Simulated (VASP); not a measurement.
# La3Tl (I4/mmm) in VASP: single point with PBEsol

Aim: the single point of La3Tl with PBEsol.

All numbers are computed with VASP 6.6.1; they aren't measurements. Logs are shortened: lines on timing, memory, paths and dates and some standing lists are left out, and cuts for length are marked.

## (1) The cell of the first run

It takes space group I4/mmm (No. 139, tetragonal). The conventional cell has a = 4.888 Å, b = 4.888 Å, c = 10.203 Å, α = 90.00°, β = 90.00°, γ = 90.00°. La (site symmetry -4m2) has 8 La at 3.46 to 3.53 Å and 4 Tl at 3.53 Å within 4.5 Å. Within 4.5 Å of La (site symmetry 4/mmm) lie 4 Tl at 3.46 Å and 8 La at 3.53 Å. Within 4.5 Å of Tl (site symmetry 4/mmm) lie 12 La at 3.46 to 3.53 Å.

## (2) Single point, PBEsol

Contents of INCAR:

```
PREC = Accurate
ENCUT = 520
EDIFF = 1E-6
ISMEAR = 0
SIGMA = 0.05
LREAL = F
LASPH = T
NELM = 60
ALGO = Fast
ISIF = 2
LWAVE = F
LCHARG = T
GGA = PS
LELF = T
LVHAR = T
NBANDS = 31
```

Contents of KPOINTS:

```
Automatic mesh
0
Gamma
  10 10 10
```

Contents of POSCAR:

```
La3Tl
1.0
   -2.4438546640      2.4438546640      5.1016657062
    2.4438546640     -2.4438546640      5.1016657062
    2.4438546640      2.4438546640     -5.1016657062
La Tl
3 1
Direct
    0.7500000000      0.2500000000      0.5000000000
    0.2500000000      0.7500000000      0.5000000000
    0.5000000000      0.5000000000      0.0000000000
    0.0000000000      0.0000000000      0.0000000000
```

Potentials or basis: VASP PAW PBE potentials, release 64 (La, Tl_d).

Command:

```sh
> cat potpaw_PBE.64/La/POTCAR potpaw_PBE.64/Tl_d/POTCAR > POTCAR
> mpirun -np 1 vasp_std > vasp.out
```

OUTCAR:

```text
PREC = Accurate
   ENCUT = 520
   EDIFF = 1E-6
   ISMEAR = 0
   LREAL = F
   LASPH = T
   NELM = 60
   ISIF = 2
   GGA = PS

 ion  position               nearest neighbor table
   1  0.750  0.250  0.500-   2 3.46   2 3.46   2 3.46   2 3.46   4 3.53   3 3.53   4 3.53   4 3.53
                             3 3.53   3 3.53   4 3.53   3 3.53
   2  0.250  0.750  0.500-   1 3.46   1 3.46   1 3.46   1 3.46   4 3.53   3 3.53   4 3.53   3 3.53
                             4 3.53   4 3.53   3 3.53   3 3.53
   3  0.500  0.500  0.000-   4 3.46   4 3.46   4 3.46   4 3.46   2 3.53   1 3.53   2 3.53   1 3.53
                             2 3.53   2 3.53   1 3.53   1 3.53
   4  0.000  0.000  0.000-   3 3.46   3 3.46   3 3.46   3 3.46   2 3.53   1 3.53   2 3.53   2 3.53
                             1 3.53   1 3.53   2 3.53   1 3.53

  LATTYP: Found a body centered tetragonal cell.
 ALAT       =     4.8877093280
 C/A-ratio  =     2.0875487325

  Lattice vectors:

 A1 = (  -2.4438546640,   2.4438546640,   5.1016657062)
 A2 = (   2.4438546640,  -2.4438546640,   5.1016657062)
 A3 = (   2.4438546640,   2.4438546640,  -5.1016657062)

Analysis of symmetry for initial positions (statically):
=====================================================================
 Subroutine PRICEL returns:
 Original cell was already a primitive cell.

 Routine SETGRP: Setting up the symmetry group for a
 body centered tetragonal supercell.

 Subroutine GETGRP returns: Found 16 space group operations
 (whereof 16 operations were pure point group operations)
 out of a pool of 16 trial point group operations.

The static configuration has the point symmetry D_4h.

Analysis of symmetry for dynamics (positions and initial velocities):
=====================================================================
 Subroutine PRICEL returns:
 Original cell was already a primitive cell.

 Routine SETGRP: Setting up the symmetry group for a
 body centered tetragonal supercell.

 Subroutine GETGRP returns: Found 16 space group operations
 (whereof 16 operations were pure point group operations)
 out of a pool of 16 trial point group operations.

The dynamic configuration has the point symmetry D_4h.

 Subroutine INISYM returns: Found 16 space group operations
 (whereof 16 operations are pure point group operations),
 and found     1 'primitive' translations

----------------------------------------------------------------------------------------

                                     Primitive cell

  volume of cell :     121.8773

  direct lattice vectors                    reciprocal lattice vectors
    -2.443854664  2.443854664  5.101665706     0.000000000  0.204594818  0.098007206
     2.443854664 -2.443854664  5.101665706     0.204594818  0.000000000  0.098007206
     2.443854664  2.443854664 -5.101665706     0.204594818  0.204594818  0.000000000

  length of vectors
     6.162129844  6.162129844  6.162129844     0.226857779  0.226857779  0.289340766

  position of ions in fractional coordinates (direct lattice)
     0.750000000  0.250000000  0.500000000
     0.250000000  0.750000000  0.500000000
     0.500000000  0.500000000  0.000000000
     0.000000000  0.000000000  0.000000000

  ion indices of the primitive-cell ions
   primitive index   ion index
                 1           1
                 2           2
                 3           3
                 4           4

----------------------------------------------------------------------------------------

 KPOINTS: Automatic mesh

Automatic generation of k-mesh.
 Grid dimensions read from file:
 generate k-points for:   10   10   10

 Generating k-lattice:

  Cartesian coordinates                     Fractional coordinates (reciprocal lattice)
     0.000000000  0.020459482  0.009800721     0.100000000  0.000000000  0.000000000
     0.020459482  0.000000000  0.009800721     0.000000000  0.100000000  0.000000000
     0.020459482  0.020459482  0.000000000     0.000000000  0.000000000  0.100000000

  Length of vectors
     0.022685778  0.022685778  0.028934077

  Shift w.r.t. Gamma in fractional coordinates (k-lattice)
     0.000000000  0.000000000  0.000000000

 Subroutine IBZKPT returns following result:
 ===========================================

 Found    102 irreducible k-points:

 Following reciprocal coordinates:
            Coordinates               Weight
  0.000000  0.000000  0.000000      1.000000
  0.100000 -0.000000  0.000000      8.000000
  0.200000 -0.000000  0.000000      8.000000
  0.300000  0.000000 -0.000000      8.000000
  0.400000  0.000000 -0.000000      8.000000
  0.500000 -0.000000  0.000000      4.000000
[... 16 lines left out ...]
  0.300000  0.300000 -0.000000      8.000000
  0.400000  0.300000  0.000000     16.000000
 [... further k-points ...]
   k-points           NKPTS =    102   k-points in BZ     NKDIM =    102   number of bands    NBANDS=     31
   number of dos      NEDOS =    301   number of ions     NIONS =      4
   total plane-waves  NPLWV = 110592
   dimension x,y,z NGX =    48 NGY =   48 NGZ =   48
   dimension x,y,z NGXF=    96 NGYF=   96 NGZF=   96
   ions per type =               3   1
   NGX,Y,Z   is equivalent  to a cutoff of  12.95, 12.95, 12.95 a.u.
   NGXF,Y,Z  is equivalent  to a cutoff of  25.90, 25.90, 25.90 a.u.
 SYSTEM =  unknown system
   PREC   = accura    normal or accurate (medium, high low for compatibility)
   ISTART =      0    job   : 0-new  1-cont  2-samecut
   ICHARG =      2    charge: 1-file 2-atom 10-const
   ISPIN  =      1    spin polarized calculation?
   LNONCOLLINEAR =      F non collinear calculations
   LSORBIT =      F    spin-orbit coupling
   LASPH  =      T    aspherical Exc in radial PAW
   ENCUT  =  520.0 eV  38.22 Ry    6.18 a.u.  11.46 11.46 11.46*2*pi/ulx,y,z
   NELM   =     60;   NELMIN=  2; NELMDL= -5     # of ELM steps
   EDIFF  = 0.1E-05   stopping-criterion for ELM
   LREAL  =      F    real-space projection
   EDIFFG = 0.1E-04   stopping-criterion for IOM
   NSW    =      0    number of steps for IOM
   IBRION =     -1    ionic relax: 0-MD 1-quasi-New 2-CG
   NFREE  =      0    steps in history (QN), initial steepest desc. (CG)
   ISIF   =      2    stress and relaxation
   ISYM   =      2    0-nonsym 1-usesym 2-fastsym
   POTIM  = 0.5000    time-step for ionic-motion
   TEBEG  =    0.0;   TEEND  =   0.0 temperature during run
   PSTRESS=    0.0 pullay stress
   NELECT =      46.0000    total number of electrons
   NUPDOWN=      -1.0000    fix difference up-down
   EMIN   =  10.00;   EMAX   =-10.00  energy-range for DOS
   EFERMI =   0.00;   METHOD = LEGACY
   ISMEAR =     0;   SIGMA  =   0.05  broadening in eV -4-tet -1-fermi 0-gaus
   EFERMI_NEDOS =   21; number of points for ismear=-14 and -15
   IALGO  =     68    algorithm
   IMIX   =      4    mixing-type and parameters
     AMIX     =   0.40;   BMIX     =  1.00
     AMIX_MAG =   1.60;   BMIX_MAG =  1.00
  volume/ion in A,a.u.               =      30.47       205.62
  Fermi-wavevector in a.u.,A,eV,Ry     =   1.183096  2.235727 19.044283  1.399715
  Thomas-Fermi vector in A             =   2.319337
   LORBIT       =      0    0 simple, 1 ext, 2 COOP (PROOUT), +10 PAW based schemes
   GGA     = PS    functional components
   LHFCALC =     F    Hartree Fock is set to
   AEXX    =    0.0000 exact exchange contribution
   IVDW    =     0    specifies the selected vdW correction
   LEPSILON=     F    determine dielectric tensor
   LRPA    =     F    only Hartree local field effects (RPA)
 non-spin polarized calculation
 RMM-DIIS sequential band-by-band and
 Gauss-broadening in eV      SIGMA  =   0.05
  energy-cutoff  :      520.00
  volume of cell :      121.88
 maximum number of plane-waves:      3307
 NGX is ok and might be reduce to    48
   NGX = 23   NGY = 23   NGZ = 23

 number of electron      46.0000000 magnetization

 Free energy of the ion-electron system (eV)
  ---------------------------------------------------
  ext. energy  EPLUGINS =         0.00000000
  ---------------------------------------------------
  free energy    TOTEN  =       -19.74432882 eV

  energy without entropy =      -19.73625678  energy(sigma->0) =      -19.74029280

 E-fermi :   8.8242     XC(G=0): -10.4295

 val. band max:        8.8233240649   @ k =   0.3000   0.2000   0.0000
 cond. band min:       8.8291909812   @ k =  -0.4000   0.5000   0.1000
 fundamental gap:      0.0058669163
 Fermi energy:         8.8242061634

 k-point     1 :       0.0000    0.0000    0.0000
  band No.  band energies     occupation
      1     -23.9639      2.00000
      2     -23.5937      2.00000
      3     -23.5004      2.00000
      4      -8.3522      2.00000
      5      -8.0695      2.00000
      6      -8.0695      2.00000
[... 23 lines left out ...]
     30      10.5383      0.00000
     31      10.6331      0.00000

 k-point     2 :       0.1000   -0.0000    0.0000
  band No.  band energies     occupation
      1     -23.9530      2.00000
      2     -23.5970      2.00000
      3     -23.5084      2.00000
      4      -8.3527      2.00000
      5      -8.0519      2.00000
      6      -8.0354      2.00000
[... 23 lines left out ...]
     30      10.5275      0.00000
     31      10.6400      0.00000

 k-point     3 :       0.2000   -0.0000    0.0000
  band No.  band energies     occupation
      1     -23.9220      2.00000
      2     -23.6063      2.00000
      3     -23.5314      2.00000
      4      -8.3332      2.00000
      5      -8.0032      2.00000
      6      -7.9850      2.00000
[... 23 lines left out ...]
     30      10.6712      0.00000
     31      10.7230      0.00000

 k-point     4 :       0.3000    0.0000   -0.0000
  band No.  band energies     occupation
      1     -23.8759      2.00000
      2     -23.6210      2.00000
      3     -23.5642      2.00000
      4      -8.2787      2.00000
      5      -7.9932      2.00000
      6      -7.9367      2.00000
[... 635 lines left out ...]
     30      10.6887      0.00000
     31      10.7662      0.00000

 k-point    23 :       0.3000    0.3000   -0.0000
  band No.  band energies     occupation
      1     -23.7904      2.00000
      2     -23.6629      2.00000
      3     -23.6063      2.00000
      4      -8.4188      2.00000
      5      -8.2033      2.00000
      6      -7.8506      2.00000
[... 23 lines left out ...]
     30      10.7799      0.00000
     31      10.8662      0.00000

 k-point    24 :       0.4000    0.3000    0.0000
  band No.  band energies     occupation
      1     -23.7598      2.00000
      2     -23.6722      2.00000
      3     -23.6264      2.00000
      4      -8.4488      2.00000
      5      -8.2618      2.00000
      6      -7.9844      2.00000
[... 23 lines left out ...]
     30      10.7556      0.00000
     31      10.8273      0.00000

 [... further k-points ...]
[... 5 lines left out ...]
  --------------------------------------------------------------------------------------
  -------------------------------------------------------------------------------------
  Total        0.0109823      0.0109823      0.0212682      0.0000000      0.0000000      0.0000000
  in kB        0.1443718      0.1443718      0.2795879      0.0000000      0.0000000      0.0000000
  external PRESSURE =       0.1894439 kB  Pullay stress =       0.0000000 kB

 VOLUME and BASIS-vectors are now :
 -----------------------------------------------------------------------------
  energy-cutoff  :      520.00
  volume of cell :      121.88
      direct lattice vectors                 reciprocal lattice vectors
    -2.443854664  2.443854664  5.101665706     0.000000000  0.204594818  0.098007206
     2.443854664 -2.443854664  5.101665706     0.204594818  0.000000000  0.098007206
     2.443854664  2.443854664 -5.101665706     0.204594818  0.204594818  0.000000000

 POSITION                                       TOTAL-FORCE (eV/Angst)
 -----------------------------------------------------------------------------------
      0.00000      2.44385      2.55083         0.000000     -0.000000      0.000000
      2.44385      0.00000      2.55083        -0.000000      0.000000     -0.000000
      0.00000      0.00000      5.10167        -0.000000     -0.000000      0.000000
      0.00000      0.00000      0.00000        -0.000000     -0.000000      0.000000
 -----------------------------------------------------------------------------------
    total drift:                                0.000000     -0.000000      0.000000

  FREE ENERGIE OF THE ION-ELECTRON SYSTEM (eV)
  ---------------------------------------------------
  free  energy   TOTEN  =       -19.7443288212 eV

  energy  without entropy=      -19.7362567785  energy(sigma->0) =      -19.74029280
```

Wall time 33 min (1 thread of Intel Xeon Platinum 8375C at 2.90GHz (Ice Lake), shared host); peak memory 0.61 GiB.

What came out:

| Item | Value |
| --- | --- |
| Free energy | -19.7443 eV |
| Pressure | 0.0 GPa |
| Band gap on the k mesh | zero (band 23 reaches 9.10 eV, above the bottom of band 24 at 8.09 eV) |

Caveat: the PAW data sets were made with another functional, which shifts forces and pressure a little; spin-orbit coupling is left out, which moves the levels of the heavy elements.
